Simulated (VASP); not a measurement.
# AlCo (Pm-3m) in VASP: further runs

Aim: see how the results for AlCo move with the level of theory and the settings. Levels: PBEsol+U, LDA, PW91. Tasks: single point, xc static.

All numbers are computed with VASP 6.6.1; they aren't measurements. Logs are shortened: lines on timing, memory, paths and dates and some standing lists are left out, and cuts for length are marked.

## Step 1: The structure

The structure is cubic, space group Pm-3m (No. 221). The conventional cell has a = 2.819 Å, b = 2.819 Å, c = 2.819 Å, α = 90.00°, β = 90.00°, γ = 90.00°. Co (site symmetry m-3m) is surrounded by 8 Al at 2.44 Å. Around Al (site symmetry m-3m) lie 8 Co at 2.44 Å.

The cell is a database's computed one.

## Step 2: Single point, PBEsol+U, collinear spin, typed start

INCAR

```
PREC = Accurate
ENCUT = 520
EDIFF = 1E-6
ISMEAR = 1
SIGMA = 0.05
LREAL = False
LASPH = True
NELM = 150
ALGO = Normal
ISIF = 2
LWAVE = False
LCHARG = False
ISPIN = 2
MAGMOM = 2 0
LORBIT = 11
LMAXMIX = 4
LDAU = True
LDAUTYPE = 2
LDAUL = 2 -1
LDAUU = 4 0
LDAUJ = 0 0
LDAUPRINT = 1
GGA = PS
NBANDS = 17
```

KPOINTS

```
regular mesh
0
Gamma
  9 9 9
```

POSCAR

```
AlCo
1.0
    2.8194032100      0.0000000000      0.0000000000
    0.0000000000      2.8194032100      0.0000000000
    0.0000000000      0.0000000000      2.8194032100
Co Al
1 1
Direct
    0.5000000000      0.5000000000      0.5000000000
    0.0000000000      0.0000000000      0.0000000000
```

Potentials or basis: VASP PAW PBE potentials, release 64 (Co, Al).

On the command line:

```bash
$ cat potpaw_PBE.64/Co/POTCAR potpaw_PBE.64/Al/POTCAR > POTCAR
$ mpirun -np 1 vasp_std > vasp.out
```

OUTCAR:

```text
PREC = Accurate
   ENCUT = 520
   EDIFF = 1E-6
   ISMEAR = 1
   LREAL = False
   LASPH = True
   NELM = 150
   ISIF = 2
   ISPIN = 2
   LORBIT = 11
   GGA = PS

 ion  position               nearest neighbor table
   1  0.500  0.500  0.500-   2 2.44   2 2.44   2 2.44   2 2.44   2 2.44   2 2.44   2 2.44   2 2.44

   2  0.000  0.000  0.000-   1 2.44   1 2.44   1 2.44   1 2.44   1 2.44   1 2.44   1 2.44   1 2.44

  LATTYP: Found a simple cubic cell.
 ALAT       =     2.8194032100

  Lattice vectors:

 A1 = (   2.8194032100,   0.0000000000,   0.0000000000)
 A2 = (   0.0000000000,   2.8194032100,   0.0000000000)
 A3 = (   0.0000000000,   0.0000000000,   2.8194032100)

Analysis of symmetry for initial positions (statically):
=====================================================================
 Subroutine PRICEL returns:
 Original cell was already a primitive cell.

 Routine SETGRP: Setting up the symmetry group for a
 simple cubic supercell.

 Subroutine GETGRP returns: Found 48 space group operations
 (whereof 48 operations were pure point group operations)
 out of a pool of 48 trial point group operations.

The static configuration has the point symmetry O_h .

Analysis of symmetry for dynamics (positions and initial velocities):
=====================================================================
 Subroutine PRICEL returns:
 Original cell was already a primitive cell.

 Routine SETGRP: Setting up the symmetry group for a
 simple cubic supercell.

 Subroutine GETGRP returns: Found 48 space group operations
 (whereof 48 operations were pure point group operations)
 out of a pool of 48 trial point group operations.

The dynamic configuration has the point symmetry O_h .

Analysis of structural, dynamic, and magnetic symmetry:
=====================================================================
 Subroutine PRICEL returns:
 Original cell was already a primitive cell.

[... 169 lines left out ...]

 occupancies and eigenvectors

  o =  0.4675  v =  0.0000  0.0000  0.0000  0.0000  0.0000  0.0000 -0.0000  0.9996 -0.0000 -0.0286      0.0000  0.0000  0.0000  0.0000  0.0000  0.0000  0.0000  0.0000  0.0000  0.0000
  o =  0.4675  v =  0.0000  0.0000  0.0000  0.0000  0.0000  0.0000  0.0000  0.0286  0.0000  0.9996      0.0000  0.0000  0.0000  0.0000  0.0000  0.0000  0.0000  0.0000  0.0000  0.0000
  o =  0.8322  v =  0.0000 -0.0000  0.0148 -0.0000  0.9999  0.0000  0.0000  0.0000  0.0000  0.0000      0.0000  0.0000  0.0000  0.0000  0.0000  0.0000  0.0000  0.0000  0.0000  0.0000
  o =  0.8322  v =  0.0000 -0.0000  0.9999 -0.0000 -0.0148  0.0000  0.0000  0.0000  0.0000  0.0000      0.0000  0.0000  0.0000  0.0000  0.0000  0.0000  0.0000  0.0000  0.0000  0.0000
  o =  0.8486  v =  0.0000  0.0000  0.0000  0.0000  0.0000  0.0000 -0.7184 -0.0000 -0.6956  0.0000      0.0000  0.0000  0.0000  0.0000  0.0000  0.0000  0.0000  0.0000  0.0000  0.0000
  o =  0.8486  v =  0.0000  0.0000  0.0000  0.0000  0.0000  0.0000  0.6956  0.0000 -0.7184 -0.0000      0.0000  0.0000  0.0000  0.0000  0.0000  0.0000  0.0000  0.0000  0.0000  0.0000
  o =  0.8486  v =  0.0000  0.0000  0.0000  0.0000  0.0000  1.0000  0.0000  0.0000  0.0000  0.0000      0.0000  0.0000  0.0000  0.0000  0.0000  0.0000  0.0000  0.0000  0.0000  0.0000
  o =  0.8586  v =  1.0000  0.0000  0.0000  0.0000  0.0000  0.0000  0.0000  0.0000  0.0000  0.0000      0.0000  0.0000  0.0000  0.0000  0.0000  0.0000  0.0000  0.0000  0.0000  0.0000
  o =  0.8586  v =  0.0000 -0.4115  0.0000  0.9114 -0.0000  0.0000  0.0000  0.0000  0.0000  0.0000      0.0000  0.0000  0.0000  0.0000  0.0000  0.0000  0.0000  0.0000  0.0000  0.0000
  o =  0.8586  v =  0.0000  0.9114  0.0000  0.4115  0.0000  0.0000  0.0000  0.0000  0.0000  0.0000      0.0000  0.0000  0.0000  0.0000  0.0000  0.0000  0.0000  0.0000  0.0000  0.0000

 number of electron      11.9999996 magnetization       0.5633927

 Free energy of the ion-electron system (eV)
  ---------------------------------------------------
  ext. energy  EPLUGINS =         0.00000000
  ---------------------------------------------------
  free energy    TOTEN  =        -9.69693843 eV

  energy without entropy =       -9.69687843  energy(sigma->0) =       -9.69691843

 E-fermi :  10.3266     XC(G=0): -12.5133

 val. band max:       10.1517526547   @ k =   0.4444   0.3333   0.2222
 cond. band min:      10.3500613884   @ k =   0.4444   0.2222   0.2222
 fundamental gap:      0.1983087337
 Fermi energy:        10.3266088001

 spin component 1

 k-point     1 :       0.0000    0.0000    0.0000
  band No.  band energies     occupation
      1      -0.3505      1.00000
      2       6.6187      1.00000
      3       6.6187      1.00000
      4       8.9253      1.00000
      5       8.9253      1.00000
      6       8.9253      1.00000
[... 943 lines left out ...]
      6       9.7154      1.00000
[... 9 lines left out ...]
     16      32.6940      0.00000
     17      34.2286      0.00000

 [... further k-points ...]
[... 5 lines left out ...]
  --------------------------------------------------------------------------------------
  -------------------------------------------------------------------------------------
  Total       -0.0953794     -0.0953794     -0.0953794     -0.0000000     -0.0000000     -0.0000000
  in kB       -6.8185731     -6.8185731     -6.8185731     -0.0000000     -0.0000000     -0.0000000
  external PRESSURE =      -6.8185731 kB  Pullay stress =       0.0000000 kB

 VOLUME and BASIS-vectors are now :
 -----------------------------------------------------------------------------
  energy-cutoff  :      520.00
  volume of cell :       22.41
      direct lattice vectors                 reciprocal lattice vectors
     2.819403210  0.000000000  0.000000000     0.354684990  0.000000000  0.000000000
     0.000000000  2.819403210  0.000000000     0.000000000  0.354684990  0.000000000
     0.000000000  0.000000000  2.819403210     0.000000000  0.000000000  0.354684990

 POSITION                                       TOTAL-FORCE (eV/Angst)
 -----------------------------------------------------------------------------------
      1.40970      1.40970      1.40970         0.000000      0.000000      0.000000
      0.00000      0.00000      0.00000         0.000000      0.000000      0.000000
 -----------------------------------------------------------------------------------
    total drift:                                0.000000     -0.000000     -0.000000

  FREE ENERGIE OF THE ION-ELECTRON SYSTEM (eV)
  ---------------------------------------------------
  free  energy   TOTEN  =        -9.6969384305 eV

  energy  without entropy=       -9.6968784272  energy(sigma->0) =       -9.69691843

 total charge

# of ion       s       p       d       tot
------------------------------------------
    1        0.450   0.512   7.682   8.644
    2        0.394   0.436   0.000   0.831
--------------------------------------------------
tot          0.844   0.948   7.682   9.475

 magnetization (x)

# of ion       s       p       d       tot
------------------------------------------
    1       -0.004  -0.031   0.760   0.726
    2       -0.007  -0.024   0.000  -0.031
--------------------------------------------------
tot         -0.011  -0.055   0.760   0.695
```

OSZICAR:

```text
N       E                     dE             d eps       ncg     rms          rms(c)
DAV:   1     0.421445876384E+02    0.42145E+02   -0.50298E+03  2436   0.761E+02
DAV:   2    -0.813086467952E+01   -0.50275E+02   -0.44989E+02  2652   0.154E+02
DAV:   3    -0.104256191768E+02   -0.22948E+01   -0.22588E+01  2902   0.353E+01
DAV:   4    -0.104575318525E+02   -0.31913E-01   -0.31885E-01  2781   0.364E+00
DAV:   5    -0.104583652085E+02   -0.83336E-03   -0.83332E-03  3000   0.646E-01    0.123E+01
DAV:   6    -0.117884175451E+02   -0.13301E+01   -0.24564E+01  2579   0.631E+01    0.130E+01
DAV:   7    -0.958177976683E+01    0.22066E+01   -0.12201E+01  2676   0.383E+01    0.267E+00
DAV:   8    -0.965827708443E+01   -0.76497E-01   -0.17760E-01  2955   0.338E+00    0.155E+00
DAV:   9    -0.968181434706E+01   -0.23537E-01   -0.26012E-02  2959   0.127E+00    0.711E-01
DAV:  10    -0.969394656350E+01   -0.12132E-01   -0.14345E-02  2930   0.951E-01    0.224E-01
DAV:  11    -0.969651700215E+01   -0.25704E-02   -0.36016E-03  3075   0.409E-01    0.117E-01
DAV:  12    -0.969685079007E+01   -0.33379E-03   -0.67893E-04  2847   0.157E-01    0.481E-02
DAV:  13    -0.969693345146E+01   -0.82661E-04   -0.21801E-04  2867   0.789E-02    0.214E-02
DAV:  14    -0.969693757496E+01   -0.41235E-05   -0.19968E-05  2894   0.248E-02    0.156E-02
DAV:  15    -0.969693843046E+01   -0.85550E-06   -0.21048E-06  1861   0.141E-02
   1 F= -.96969384E+01 E0= -.96969184E+01  d E =-.600032E-04  mag=     0.5640
```

stdout:

```text
POSCAR found type information on POSCAR CoAl
 POSCAR found :  2 types and       2 ions
 scaLAPACK will be used
 -----------------------------------------------------------------------------
|                                                                             |
|                                                                             |
|     You enforced a specific xc type in the INCAR file but a different       |
|     I HOPE YOU KNOW WHAT YOU ARE DOING!                                     |
|                                                                             |
 -----------------------------------------------------------------------------

 LDA part: xc-table for (Slater+PW92), standard interpolation
 POSCAR, INCAR and KPOINTS ok, starting setup
 FFT: planning ... GRIDC
 FFT: planning ... GRID_SOFT
 FFT: planning ... GRID
 WAVECAR not read
 entering main loop
```

Wall time 32 s (1 thread of AMD EPYC 9R45 (Zen 5), shared host); peak memory 0.13 GiB.

Results:

```
Free energy                                           : -9.6969 eV
Pressure                                              : -0.7 GPa
Band gap on the k mesh                                : none (metal or under the smearing width)
Net moment                                            : 0.56 μB per cell
Site moments                                          : Co +0.73; Al -0.03 μB
Valence electrons inside the program's atomic spheres : Co 8.64; Al 0.83
```

Eigenvalues of the final occupation matrices:
```csv
site,spin,trace,eigenvalues
site 1 d,1,4.24,0.83 0.83 0.86 0.86 0.86
site 1 d,2,3.48,0.47 0.47 0.85 0.85 0.85
```

Caveat: the PAW data sets were made with another functional, which shifts forces and pressure a little; the U is typed as a test and isn't derived for this compound.

## Step 3: Xc static, LDA, collinear spin, ferromagnetic start

POSCAR.step1

```
AlCo
1.0
    2.8473199088      0.0000000000      0.0000000000
    0.0000000000      2.8473199088      0.0000000000
    0.0000000000      0.0000000000      2.8473199088
Co Al
1 1
Direct
    0.5000000000      0.5000000000      0.5000000000
    0.0000000000      0.0000000000      0.0000000000
```

POSCAR.step2

```
AlCo
1.0
    2.8194032100      0.0000000000      0.0000000000
    0.0000000000      2.8194032100      0.0000000000
    0.0000000000      0.0000000000      2.8194032100
Co Al
1 1
Direct
    0.5000000000      0.5000000000      0.5000000000
    0.0102388700      0.0102388700      0.0102388700
```

INCAR

```
PREC     = Accurate       # precision mode
ENCUT    = 520            # plane-wave cutoff, eV
EDIFF    = 1E-7           # SCF threshold, eV
ISMEAR   = 1              # smearing method
SIGMA    = 0.1            # smearing width, eV
LREAL    = F              # projectors in reciprocal space
LASPH    = T              # aspherical terms in the spheres
GGA_COMPAT= F            
ALGO     = Normal         # electronic algorithm
NELM     = 150            # most SCF steps
ISIF     = 2              # what is computed and relaxed
LWAVE    = F              # write WAVECAR
LCHARG   = F              # write CHGCAR
ISPIN    = 2              # spin polarisation
MAGMOM   = 2 0            # initial moments
LORBIT   = 11             # projections on sites
LMAXMIX  = 4              # l up to which the mixer works
GGA      = CA             # functional
VOSKOWN  = 0            
NBANDS   = 17             # bands
KPAR     = 2
```

KPOINTS

```
k-points
0
Gamma
  11 11 11
```

Potentials or basis: VASP PAW LDA potentials, release 64 (Co, Al).

On the command line:

```bash
$ cat potpaw_LDA.64/Co/POTCAR potpaw_LDA.64/Al/POTCAR > POTCAR
$ cp POSCAR.step1 POSCAR
$ mpirun -np 2 vasp_std > vasp.out
$ rm WAVECAR CHG
$ cp POSCAR.step2 POSCAR
$ mpirun -np 2 vasp_std > vasp.out
```

OUTCAR:

```text
PREC = Accurate
   ENCUT = 520
   EDIFF = 1E-7
   ISMEAR = 1
   LREAL = F
   LASPH = T
   NELM = 150
   ISIF = 2
   ISPIN = 2
   LORBIT = 11
   GGA = CA

 ion  position               nearest neighbor table
   1  0.500  0.500  0.500-   2 2.39   2 2.43   2 2.43   2 2.43   2 2.46   2 2.46   2 2.46   2 2.49

   2  0.010  0.010  0.010-   1 2.39   1 2.43   1 2.43   1 2.43   1 2.46   1 2.46   1 2.46   1 2.49

  LATTYP: Found a simple cubic cell.
 ALAT       =     2.8194032100

  Lattice vectors:

 A1 = (   2.8194032100,   0.0000000000,   0.0000000000)
 A2 = (   0.0000000000,   2.8194032100,   0.0000000000)
 A3 = (   0.0000000000,   0.0000000000,   2.8194032100)

Analysis of symmetry for initial positions (statically):
=====================================================================
 Subroutine PRICEL returns:
 Original cell was already a primitive cell.

 Routine SETGRP: Setting up the symmetry group for a
 simple cubic supercell.

 Subroutine GETGRP returns: Found  6 space group operations
[... 681 lines left out ...]

 k-point     1 :       0.0000    0.0000    0.0000
  band No.  band energies     occupation
      1      -0.4918      1.00000
      2       7.6005      1.00000
      3       7.6005      1.00000
      4       9.8857      1.00000
      5       9.8901      1.00000
      6       9.8901      1.00000
[... 459 lines left out ...]
      6       9.7416      1.00000
[... 9 lines left out ...]
     16      32.2448      0.00000
     17      34.3370      0.00000

 [... further k-points ...]
[... 5 lines left out ...]
  --------------------------------------------------------------------------------------
  -------------------------------------------------------------------------------------
  Total       -0.6793113     -0.6793113     -0.6793113      0.0219957      0.0219957      0.0219957
  in kB      -48.5632591    -48.5632591    -48.5632591      1.5724524      1.5724524      1.5724524
  external PRESSURE =     -48.5632591 kB  Pullay stress =       0.0000000 kB

 VOLUME and BASIS-vectors are now :
 -----------------------------------------------------------------------------
  energy-cutoff  :      520.00
  volume of cell :       22.41
      direct lattice vectors                 reciprocal lattice vectors
     2.819403210  0.000000000  0.000000000     0.354684990  0.000000000  0.000000000
     0.000000000  2.819403210  0.000000000     0.000000000  0.354684990  0.000000000
     0.000000000  0.000000000  2.819403210     0.000000000  0.000000000  0.354684990

 POSITION                                       TOTAL-FORCE (eV/Angst)
 -----------------------------------------------------------------------------------
      1.40970      1.40970      1.40970         0.216225      0.216225      0.216225
      0.02887      0.02887      0.02887        -0.216225     -0.216225     -0.216225
 -----------------------------------------------------------------------------------
    total drift:                                0.000013      0.000013      0.000013

  FREE ENERGIE OF THE ION-ELECTRON SYSTEM (eV)
  ---------------------------------------------------
  free  energy   TOTEN  =       -13.6879384807 eV

  energy  without entropy=      -13.6873615200  energy(sigma->0) =      -13.68774616

 total charge

# of ion       s       p       d       tot
------------------------------------------
    1        0.449   0.530   7.559   8.538
    2        0.404   0.448   0.000   0.852
--------------------------------------------------
tot          0.853   0.978   7.559   9.391

 magnetization (x)

# of ion       s       p       d       tot
------------------------------------------
    1       -0.000   0.000   0.000   0.000
    2       -0.000   0.000   0.000  -0.000
--------------------------------------------------
tot         -0.000   0.000   0.000   0.000
```

OSZICAR.step1:

```text
N       E                     dE             d eps       ncg     rms          rms(c)
DAV:   1     0.375380854076E+02    0.37538E+02   -0.49196E+03  3888   0.752E+02
DAV:   2    -0.127558849790E+02   -0.50294E+02   -0.44611E+02  4286   0.152E+02
DAV:   3    -0.148474194656E+02   -0.20915E+01   -0.20522E+01  4567   0.331E+01
DAV:   4    -0.148754277846E+02   -0.28008E-01   -0.27988E-01  4744   0.341E+00
DAV:   5    -0.148761872813E+02   -0.75950E-03   -0.75946E-03  4752   0.603E-01    0.135E+01
DAV:   6    -0.175876401082E+02   -0.27115E+01   -0.45321E+01  4248   0.726E+01    0.171E+01
DAV:   7    -0.137020590742E+02    0.38856E+01   -0.24833E+01  4361   0.469E+01    0.245E+00
DAV:   8    -0.136810421927E+02    0.21017E-01   -0.15332E-01  4644   0.249E+00    0.134E+00
DAV:   9    -0.136660552910E+02    0.14987E-01   -0.32715E-02  4738   0.128E+00    0.633E-01
DAV:  10    -0.136650893382E+02    0.96595E-03   -0.57782E-04  4699   0.194E-01    0.192E-01
DAV:  11    -0.136650297684E+02    0.59570E-04   -0.10815E-04  4678   0.828E-02    0.962E-02
DAV:  12    -0.136650330459E+02   -0.32775E-05   -0.90770E-05  5201   0.692E-02    0.308E-02
DAV:  13    -0.136650274631E+02    0.55828E-05   -0.10614E-06  4504   0.844E-03    0.884E-03
DAV:  14    -0.136650276788E+02   -0.21571E-06   -0.54204E-07  4336   0.644E-03    0.637E-03
DAV:  15    -0.136650278343E+02   -0.15547E-06   -0.87612E-07  2507   0.726E-03    0.139E-03
DAV:  16    -0.136650278429E+02   -0.86197E-08   -0.53616E-08  2031   0.171E-03
   1 F= -.13665028E+02 E0= -.13664923E+02  d E =-.313387E-03  mag=    -0.0000
```

Run time: 47 s. Hardware: 2 MPI ranks of Intel Xeon Platinum 8488C (Sapphire Rapids), shared host; peak memory 0.18 GiB.

Results:

| Item | Value |
| --- | --- |
| Free energy | -13.6879 eV |
| Pressure | -4.9 GPa |
| Largest force | 0.375 eV/Å |
| Band gap on the k mesh | none (metal or under the smearing width) |
| Net moment | 0.00 μB per cell |
| Valence electrons inside the program's atomic spheres | Co 8.54; Al 0.85 |

Forces in eV/Å, atoms in the order of the input:
```
Co   0.216  0.216  0.216
Al  -0.216 -0.216 -0.216
```

Stress tensor (GPa, compression positive):
```
-4.86  0.16  0.16
 0.16 -4.86  0.16
 0.16  0.16 -4.86
```

Levels at points of the mesh, in eV from the Fermi level:
Spin up:
```tsv
k point	band 2	band 3	band 4	band 5	band 6	band 7	band 8	band 9	band 10	band 11
(0.00, 0.00, 0.00)	-3.17	-3.17	-0.89	-0.88	-0.88	6.07	6.07	6.08	8.93	8.93
```
Spin down:
```csv
k point,band 4,band 5,band 6,band 7,band 8,band 9
"(0.00, 0.00, 0.00)",-0.89,-0.88,-0.88,6.07,6.07,6.08
```

Caveat: the starting moments collapsed, and a magnetic state may lie lower.

(Continued in part 2 of 2.)
